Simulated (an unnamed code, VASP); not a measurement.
# Sr2Fe2S2OF2: VASP beside the unnamed code

Wanted: the spread between two codes on one cell, functional and k mesh. The cell is taken from a series of VASP runs on this material, whose earlier steps may have relaxed, scaled or displaced it; both programs get it as it stands.

Program: the unnamed code. Level of theory: plane waves, with VASP 6.6.1 beside it; single point at LDA, single point at PBE and single point at PBEsol. Results are calculated unless marked as measured.

## (1) Starting point

The structure is tetragonal, space group I4/mmm (No. 139). The conventional cell has a = 4.040 Å, b = 4.040 Å, c = 17.998 Å, α = 90.00°, β = 90.00°, γ = 90.00°. Nearest to Sr lie 4 F at 2.47 Å and 1 O at 3.08 Å and 4 S at 3.18 Å. Nearest to Fe lie 2 O at 2.02 Å and 4 S at 2.63 Å. S has 4 Fe at 2.63 Å and 4 Sr at 3.18 Å nearest. Nearest to F lie 4 Sr at 2.47 Å. Nearest to O lie 4 Fe at 2.02 Å and 2 Sr at 3.08 Å. Farther neighbours and most contacts between anions are not listed.

As a file:

```cif
data_structure
_symmetry_space_group_name_H-M 'P 1'
_symmetry_Int_Tables_number 1
_cell_length_a 9.4415
_cell_length_b 9.4415
_cell_length_c 9.4415
_cell_angle_alpha 155.292
_cell_angle_beta 155.292
_cell_angle_gamma 35.224
_cell_volume 146.88
loop_
_atom_site_label
_atom_site_type_symbol
_atom_site_fract_x
_atom_site_fract_y
_atom_site_fract_z
_atom_site_occupancy
Sr1 Sr 0.32900 0.32900 0.00000 1
Sr2 Sr 0.67100 0.67100 0.00000 1
Fe3 Fe 0.50000 0.00000 0.50000 1
Fe4 Fe 0.00000 0.50000 0.50000 1
S5 S 0.90619 0.90619 0.00000 1
S6 S 0.09381 0.09381 0.00000 1
F7 F 0.75000 0.25000 0.50000 1
F8 F 0.25000 0.75000 0.50000 1
O9 O 0.50000 0.50000 0.00000 1
```

## (2) the unnamed code: single point, LDA

The unnamed code runs on its default PAW (the set named soft_2) files.

A single point gives forces, pressure and levels at one fixed geometry, so differences don't come from the geometry; what else differs is listed under the comparison.

Contents of input.yaml:

```yaml
crystal:
  lattice:
    - [-2.02, 2.02, 8.999]
    - [2.02, -2.02, 8.999]
    - [2.02, 2.02, -8.999]
  atoms:
    - { symbol: Sr, position: [0.329, 0.329, 0.0] }
    - { symbol: Sr, position: [0.671, 0.671, 0.0] }
    - { symbol: Fe, position: [0.5, 0.0, 0.5], spin: 3.0 }
    - { symbol: Fe, position: [0.0, 0.5, 0.5], spin: -3.0 }
    - { symbol: S, position: [0.90619, 0.90619, 0.0] }
    - { symbol: S, position: [0.09381, 0.09381, 0.0] }
    - { symbol: F, position: [0.75, 0.25, 0.5] }
    - { symbol: F, position: [0.25, 0.75, 0.5] }
    - { symbol: O, position: [0.5, 0.5, 0.0] }
hamiltonian:
  xc: lda
  pseudopotentials: { kind: paw }
magnetization:
  spin_polarized: true
kpoints:
  mp_grid: { grid: [10, 10, 10] }
scf:
  occupations: { method: methfessel_paxton, width: 0.15 }
  n_extra_bands: 11
output:
  forces: true
  stress: true
  eigenvalues: true
```

The run is started by

```bash
$ dft run input.yaml --threads 4 --pin off --max-ram 9216MiB --backend cpu --events-out ev --progress --plain --runs-dir out
```

Numbers of over 12 decimals in the logs are rounded to 6 here.

The log of the run:

```text
basis.fft_grid_basis auto: the FFT boxes are laid along the combinations [[1, 0, 1], [0, 1, 1], [0, 0, 1]] of the cell's own vectors, 4.040, 4.040 and 9.442 Å long. The dense box has 30×30×64 points. Along the cell's own vectors, as sized, it would have 64×64×64, 4.55 times as many. Of the 8 symmetry operations that the crystal satisfies within crystal.symmetry.tolerance (time reversal apart; of a slab, those that ke [...]
scf.n_extra_bands = 11 over 42 filled bands (N_el = 84.0): the run solves 53 bands
Engine: dft, aarch64-unknown-linux-gnu
Pseudopotentials: kind: paw
Pseudopotential: Sr, paw, valence charge 10, recommended cutoff 420 eV (normal), Sr.paw
Pseudopotential: Fe, paw, valence charge 16, recommended cutoff 420 eV (normal), Fe.paw
Pseudopotential: S, paw, valence charge 6, recommended cutoff 420 eV (normal), S.paw
Pseudopotential: F, paw, valence charge 7, recommended cutoff 420 eV (normal), F.paw
Pseudopotential: O, paw, valence charge 6, recommended cutoff 420 eV (normal), O.paw
Functional definition: SPW92
  exchange = slater_x
  correlation = pw_c
Crystal: 9 atoms, lattice volume = 146.878 Å³
Basis set: ecut = 420 eV, 2899 PW (Γ), FFT grids on a1+a3, a2+a3, a3
Bands: 53, of which v1, the nominal top of the filled ones, is band 42 counted from 1 (41 counted from 0)
Symmetry: 8 space group operations
Space group: Immm (ITA 71), of the structure as read, at distance tolerance 5.3e-5 Å
Magnetic group: BNS 139.535 (UNI 1195), of the structure as read, at distance tolerance 5.3e-5 Å
k-points: 171 of 1000
Non-local potential: Sr, projectors of the file, l = 0: 3, l = 1: 2, l = 2: 2
Non-local potential: Fe, projectors of the file, l = 0: 3, l = 1: 2, l = 2: 3, l = 3: 1
Non-local potential: S, projectors of the file, l = 0: 2, l = 1: 2, l = 2: 2
Non-local potential: F, projectors of the file, l = 0: 2, l = 1: 2, l = 2: 1
Non-local potential: O, projectors of the file, l = 0: 2, l = 1: 2, l = 2: 1
PAW form: soft (Blöchl's): semilocal exchange-correlation on the pseudo side does not see the compensation charge
PAW frozen core: Sr, regenerated for the run's functional, and the local potential with it (the file was generated under x = pbe(κ = 0.804, μ = 0.219515), c = pbe(β = 0.066725))
PAW frozen core: Fe, regenerated for the run's functional, and the local potential with it (the file was generated under x = pbe(κ = 0.804, μ = 0.219515), c = pbe(β = 0.066725))
PAW frozen core: S, regenerated for the run's functional, and the local potential with it (the file was generated under x = pbe(κ = 0.804, μ = 0.219515), c = pbe(β = 0.066725))
PAW frozen core: F, regenerated for the run's functional, and the local potential with it (the file was generated under x = pbe(κ = 0.804, μ = 0.219515), c = pbe(β = 0.066725))
PAW frozen core: O, regenerated for the run's functional, and the local potential with it (the file was generated under x = pbe(κ = 0.804, μ = 0.219515), c = pbe(β = 0.066725))
PAW one-centre angular grid: Sr, 110 points (default); XC on 64 Gauss nodes
PAW one-centre angular grid: Fe, 590 points (default); XC on 64 Gauss nodes
PAW one-centre angular grid: S, 110 points (default); XC on 64 Gauss nodes
PAW one-centre angular grid: F, 110 points (default); XC on 64 Gauss nodes
PAW one-centre angular grid: O, 110 points (default); XC on 64 Gauss nodes
Initial density: superposition of atomic densities (chi_scale 0.1, normalization cell, long waves 97 % of neutral atoms (reshape's long-wave potential 1.97 eV rms, cloud 2.61 Å wide))
Starting moments: Σ|m| = 6 μB on 2 of 9 sites
Starting magnetic order: altermagnet, d-wave, planar spin-momentum locking; spin-degenerate planes through Γ normal to [1 -1 0], [1 1 2] of the run's lattice
Initial wavefunctions: pseudopotential atomic-orbital guess
Functional: x = slater, c = lda
SCF iter   1: F=—  HF=-19632.965519 eV  |F-HF|=—  |Δ(HF+E_count)|=         —  Δρ=1.84e-1 (↑1.84e-1 ↓1.84e-1)  dr2=3.32e2  dr2_m=1.37e0  M=0.001 μB ∫|m|=4.278 μB  β_m=0.30  ethr=3.10e-3  ⟨swp⟩=10.4  Hψ=89404  notcnv=0
Mixer restart at iter 1: flushing history
preconditioner: auto → Kerker (q_TF=auto, 2.486 Å⁻¹)  [metal: Δε(μ)=0.001 eV  Ē_g=10.598 eV  σ=0.150 eV  W_gap=0.00  n_scr=42 (ndim 8)  ℏωp=24.5 eV  f_vac=0.000  D(μ)=9.07/eV (n_scr^D=80)]
spin=Collinear: Kerker preconditioning applied to the charge; magnetization (m = ρ↑ − ρ↓) channel mixes plain (no charge-response kernel on spin).
SCF iter   2: F=—  HF=-19623.093564 eV  |F-HF|=—  |Δ(HF+E_count)|=    9.87e0  Δρ=4.27e-2 (↑4.27e-2 ↓4.26e-2)  dr2=6.90e0  dr2_m=3.74e-1  M=-0.001 μB ∫|m|=6.065 μB  β_m=0.29  ethr=3.10e-3  ⟨swp⟩=5.0  Hψ=55949  notcnv=0  defer=942
SCF iter   3: F=—  HF=-19621.814712 eV  |F-HF|=—  |Δ(HF+E_count)|=    1.28e0  Δρ=2.68e-2 (↑2.68e-2 ↓2.68e-2)  dr2=4.05e0  dr2_m=3.75e-1  M=-0.000 μB ∫|m|=6.192 μB  β_m=0.55  ethr=3.10e-3  ⟨swp⟩=2.2  Hψ=32482  notcnv=0  defer=1378
SCF iter   4: F=—  HF=-19621.521622 eV  |F-HF|=—  |Δ(HF+E_count)|=   2.93e-1  Δρ=1.55e-2 (↑1.55e-2 ↓1.55e-2)  dr2=2.82e0  dr2_m=1.84e-2  M=-0.001 μB ∫|m|=6.352 μB  β_m=0.51  ethr=3.10e-3  ⟨swp⟩=2.1  Hψ=33920  notcnv=0  defer=1366
[...]
SCF iter   8: F=—  HF=-19620.597939 eV  |F-HF|=—  |Δ(HF+E_count)|=   1.40e-1  Δρ=4.81e-3 (↑4.77e-3 ↓4.81e-3)  dr2=4.28e-1  dr2_m=1.63e-3  M=-0.002 μB ∫|m|=6.542 μB  β_m=0.53  ethr=1.08e-3  ⟨swp⟩=3.1  Hψ=23296  notcnv=0  defer=1270
SCF iter   9: F=—  HF=-19620.499667 eV  |F-HF|=—  |Δ(HF+E_count)|=   9.83e-2  Δρ=1.85e-3 (↑1.83e-3 ↓1.85e-3)  dr2=7.34e-2  dr2_m=1.05e-4  M=0.003 μB ∫|m|=6.580 μB  β_m=0.73  ethr=5.10e-4  ⟨swp⟩=3.3  Hψ=27737  notcnv=0  defer=1295
[...]
Mixer restart at iter 14: flushing history
iteration 14: the input's own smearing fills from here on; a Gaussian of 0.15 eV has filled iterations ahead of it
SCF iter  15: F=—  HF=-19620.433539 eV  |F-HF|=—  |Δ(HF+E_count)|=   9.22e-5  S|Δr|=    0.00e0  Δρ=7.77e-4 (↑6.41e-4 ↓7.77e-4)  dr2=1.80e-3  dr2_m=2.86e-4  M=-0.020 μB ∫|m|=6.614 μB  β_m=0.73  ethr=1.11e-7  ⟨swp⟩=2.2  Hψ=31795  notcnv=0  defer=1286
SCF iter  16: F=—  HF=-19620.436949 eV  |F-HF|=—  |Δ(HF+E_count)|=   3.41e-3  S|Δr|=    0.00e0  Δρ=6.95e-3 (↑6.52e-3 ↓6.95e-3)  dr2=1.72e-1  dr2_m=2.75e-2  M=0.210 μB ∫|m|=6.621 μB  β_m=0.40  ethr=1.11e-7  ⟨swp⟩=3.0  Hψ=35732  notcnv=0  defer=1284  recentre
SCF iter  17: F=—  HF=-19620.433479 eV  |F-HF|=—  |Δ(HF+E_count)|=   3.47e-3  S|Δr|=    0.00e0  Δρ=4.90e-4 (↑4.90e-4 ↓2.57e-4)  dr2=5.68e-4  dr2_m=9.39e-5  M=-0.011 μB ∫|m|=6.618 μB  β_m=0.37  ethr=1.11e-7  ⟨swp⟩=3.0  Hψ=35110  notcnv=0  defer=1280
SCF iter  18: F=—  HF=-19620.433460 eV  |F-HF|=—  |Δ(HF+E_count)|=   1.89e-5  S|Δr|=    0.00e0  Δρ=8.79e-5 (↑8.42e-5 ↓8.79e-5)  dr2=2.79e-5  dr2_m=4.24e-6  M=0.000 μB ∫|m|=6.617 μB  β_m=0.45  ethr=1.11e-7  ⟨swp⟩=2.0  Hψ=22326  notcnv=0  defer=1280
SCF iter  19: F=—  HF=-19620.433455 eV  |F-HF|=—  |Δ(HF+E_count)|=   5.28e-6  S|Δr|=    0.00e0  Δρ=3.23e-5 (↑3.23e-5 ↓3.08e-5)  dr2=7.81e-6  dr2_m=4.43e-7  M=-0.000 μB ∫|m|=6.617 μB  β_m=0.54  ethr=3.32e-8  ⟨swp⟩=2.0  Hψ=20190  notcnv=0  defer=1280
SCF iter  20: F=—  HF=-19620.433454 eV  |F-HF|=—  |Δ(HF+E_count)|=   8.90e-7  S|Δr|=    0.00e0  Δρ=1.51e-5 (↑1.51e-5 ↓1.49e-5)  dr2=3.41e-6  dr2_m=1.21e-7  M=0.000 μB ∫|m|=6.617 μB  β_m=0.65  ethr=9.30e-9  ⟨swp⟩=1.1  Hψ=16875  notcnv=0  defer=1280
SCF iter  21: F=—  HF=-19620.433453 eV  |F-HF|=—  |Δ(HF+E_count)|=   4.11e-7  S|Δr|=    0.00e0  Δρ=7.11e-6 (↑6.87e-6 ↓7.11e-6)  dr2=1.25e-6  dr2_m=1.57e-8  M=0.000 μB ∫|m|=6.617 μB  β_m=0.83  ethr=4.06e-9  ⟨swp⟩=1.5  Hψ=17398  notcnv=0  defer=1280
SCF iter  22: F=—  HF=-19620.433453 eV  |F-HF|=—  |Δ(HF+E_count)|=   2.04e-7  S|Δr|=    0.00e0  Δρ=5.65e-6 (↑4.49e-6 ↓5.65e-6)  dr2=3.27e-7  dr2_m=1.20e-8  M=-0.000 μB ∫|m|=6.617 μB  β_m=0.86  ethr=1.48e-9  ⟨swp⟩=2.0  Hψ=18904  notcnv=0  defer=1280
SCF iter  23: F=-19620.433453 eV  HF=-19620.433453 eV  |F-HF|=6.31e-8  |Δ(HF+E_count)|=   5.62e-8  S|Δr|=    0.00e0  Δρ=3.78e-6 (↑3.42e-6 ↓3.78e-6)  dr2=8.15e-8  dr2_m=8.90e-10  M=-0.000 μB ∫|m|=6.617 μB  ethr=1.19e-10  ⟨swp⟩=14.2  Hψ=98363  notcnv=0
SCF 1 converged in 23 iterations: F = -19620.433453 eV  dr2 = 8.15e-8
  greatest PAW one-centre occupation: 1.005 electrons in one spin orbital (limit 2), on the Fe atom at site 3 (counted from 0), in its partial waves of l = 1
this state was not tested for a lower state beside it, because cold or Methfessel-Paxton smearing, or corrected tetrahedra, fill the levels in a way that the test cannot read (fill_not_monotonic; see scf.lower_state_search)
SCF converged after 23 iterations
Magnetization: -0.0000 μB (42.0000 up, 42.0000 down)
Absolute magnetization: 6.6194 μB (∫|ρ↑−ρ↓|, with the PAW one-centre terms)
Spin contamination: 3.2981 ħ² per cell (⟨S²⟩ above its minimum at these occupations)
Per-site moments (μB) at R_I (Å): [(-1.2661574443137867e-8, 1.018970), (-1.2661574292168088e-8, 1.018970), (2.874588, 0.83325), (-2.874597, 0.83325), (-8.485598615983912e-8, 1.085986), (-8.485598630015881e-8, 1.085986), (5.2366961605341765e-9, 1.018970), (5.236696091659833e-9, 1.018970), (2.9563288926822776e-7, 0.83325)]
Free energy (F): -19620.433453 eV
Harris-Foulkes:  -19620.433453 eV  (|F-HF|=6.31e-8)
Internal energy: -19620.418175 eV  (E = F + TS)
E sigma→0 (E₀):  -19620.429633 eV
Entropy (-TS):   -0.015278 eV (-1.698 meV/atom)
Fermi energy:    9.526751 eV
--- Per-component energies (eV) ---
  E_band       = -879.124561
  E_kinetic    = 1975.127263
  E_local      = -10449.826840  (includes V_loc(G=0)·N_el)
  E_nonlocal   = 1134.524997
  E_hartree    = 4213.266950
  E_xc         = -993.472986
  E_vxc        = -1091.018217  (∫ρ·V_xc dr)
  E_paw        = -9471.374907  (= ΣΔE_a)
  E_vpaw       = -874.470185  (= ΣTr[D̂ρ^β])
  E_aug_tail   = 0.007822  (compensation charges beyond the density's cutoff)
  E_ewald      = -6030.691638
  E_core_change = 2.021162  (= ΣΔE_core)
  E_smearing   = -0.015278  (= −TS)
  E_closure    = 0.000000  (closes the sum)
  Σ components = -19620.433453   (vs F -19620.433453, Δ=0.00e0)
--- Forces (eV/Å), atoms counted from 1 ---
  atom   1  Sr     0.00000000     0.00000000    -0.06641864
  atom   2  Sr     0.00000000     0.00000000     0.06641864
  atom   3  Fe     0.00000000     0.00000000    -0.00000000
  atom   4  Fe     0.00000000     0.00000000     0.00000000
  atom   5  S      0.00000000     0.00000000     0.53732102
  atom   6  S      0.00000000     0.00000000    -0.53732102
  atom   7  F      0.00000000     0.00000000     0.00000031
  atom   8  F      0.00000000     0.00000000    -0.00000031
  atom   9  O      0.00000000     0.00000000    -0.00000000
  max |Σ_I F_I| component: 2.52e-29 eV/Å
--- Stress (GPa, compression-positive) ---
      -10.728551       0.000000       0.000000
        0.000000     -10.728547       0.000000
        0.000000       0.000000      -6.924241
  P = ⅓ Tr σ = -9.4604 GPa (-94.604 kbar)
--- Band table (eV; the first three rows and the last of 342) ---
  k-point 0 ↑: bands = [... 38 lower, 7.5244, 7.6231, 8.6368, 9.1347, 9.6063, 9.7312, 10.3210, 10.8038, ... 7 higher]
  k-point 1 ↑: bands = [... 38 lower, 7.6231, 7.8557, 8.5523, 9.2711, 9.6192, 9.6540, 10.4782, 10.6213, ... 7 higher]
  k-point 2 ↑: bands = [... 38 lower, 7.5010, 8.3592, 8.3717, 9.4888, 9.6909, 9.7058, 10.4863, 10.8416, ... 7 higher]
  k-point 170 ↓: bands = [... 38 lower, 7.2608, 7.5672, 8.6518, 9.0911, 9.6063, 9.7345, 10.3514, 10.8152, ... 7 higher]
```

The job ended after 81 s (4 threads of Arm Neoverse V2, shared host; peak memory 1.8 GiB; 5.3 min of CPU time).

Reading the cycles: dr2 is the Hartree energy of the density residual (eV), the measure of convergence; HF is the Harris–Foulkes estimate of the energy, which meets the free energy F at convergence.

The run ends at a pressure of -9.46 GPa, with forces up to 0.54 eV/Å.

(Part 1 of 3 ends here.)

[Lines on the potential files, build, host, timing and source positions are cut from VASP's logs without a mark.]

[Logs are printed without paths, hosts, clocks, repeated set-up lines and the standing remarks that a program may print on its own settings, such as how far it seeks lower states.]

[Hosts, paths, dates, database ids (printed as entryN), source tags and the programs' standing remarks are cut or masked in the printed files.]
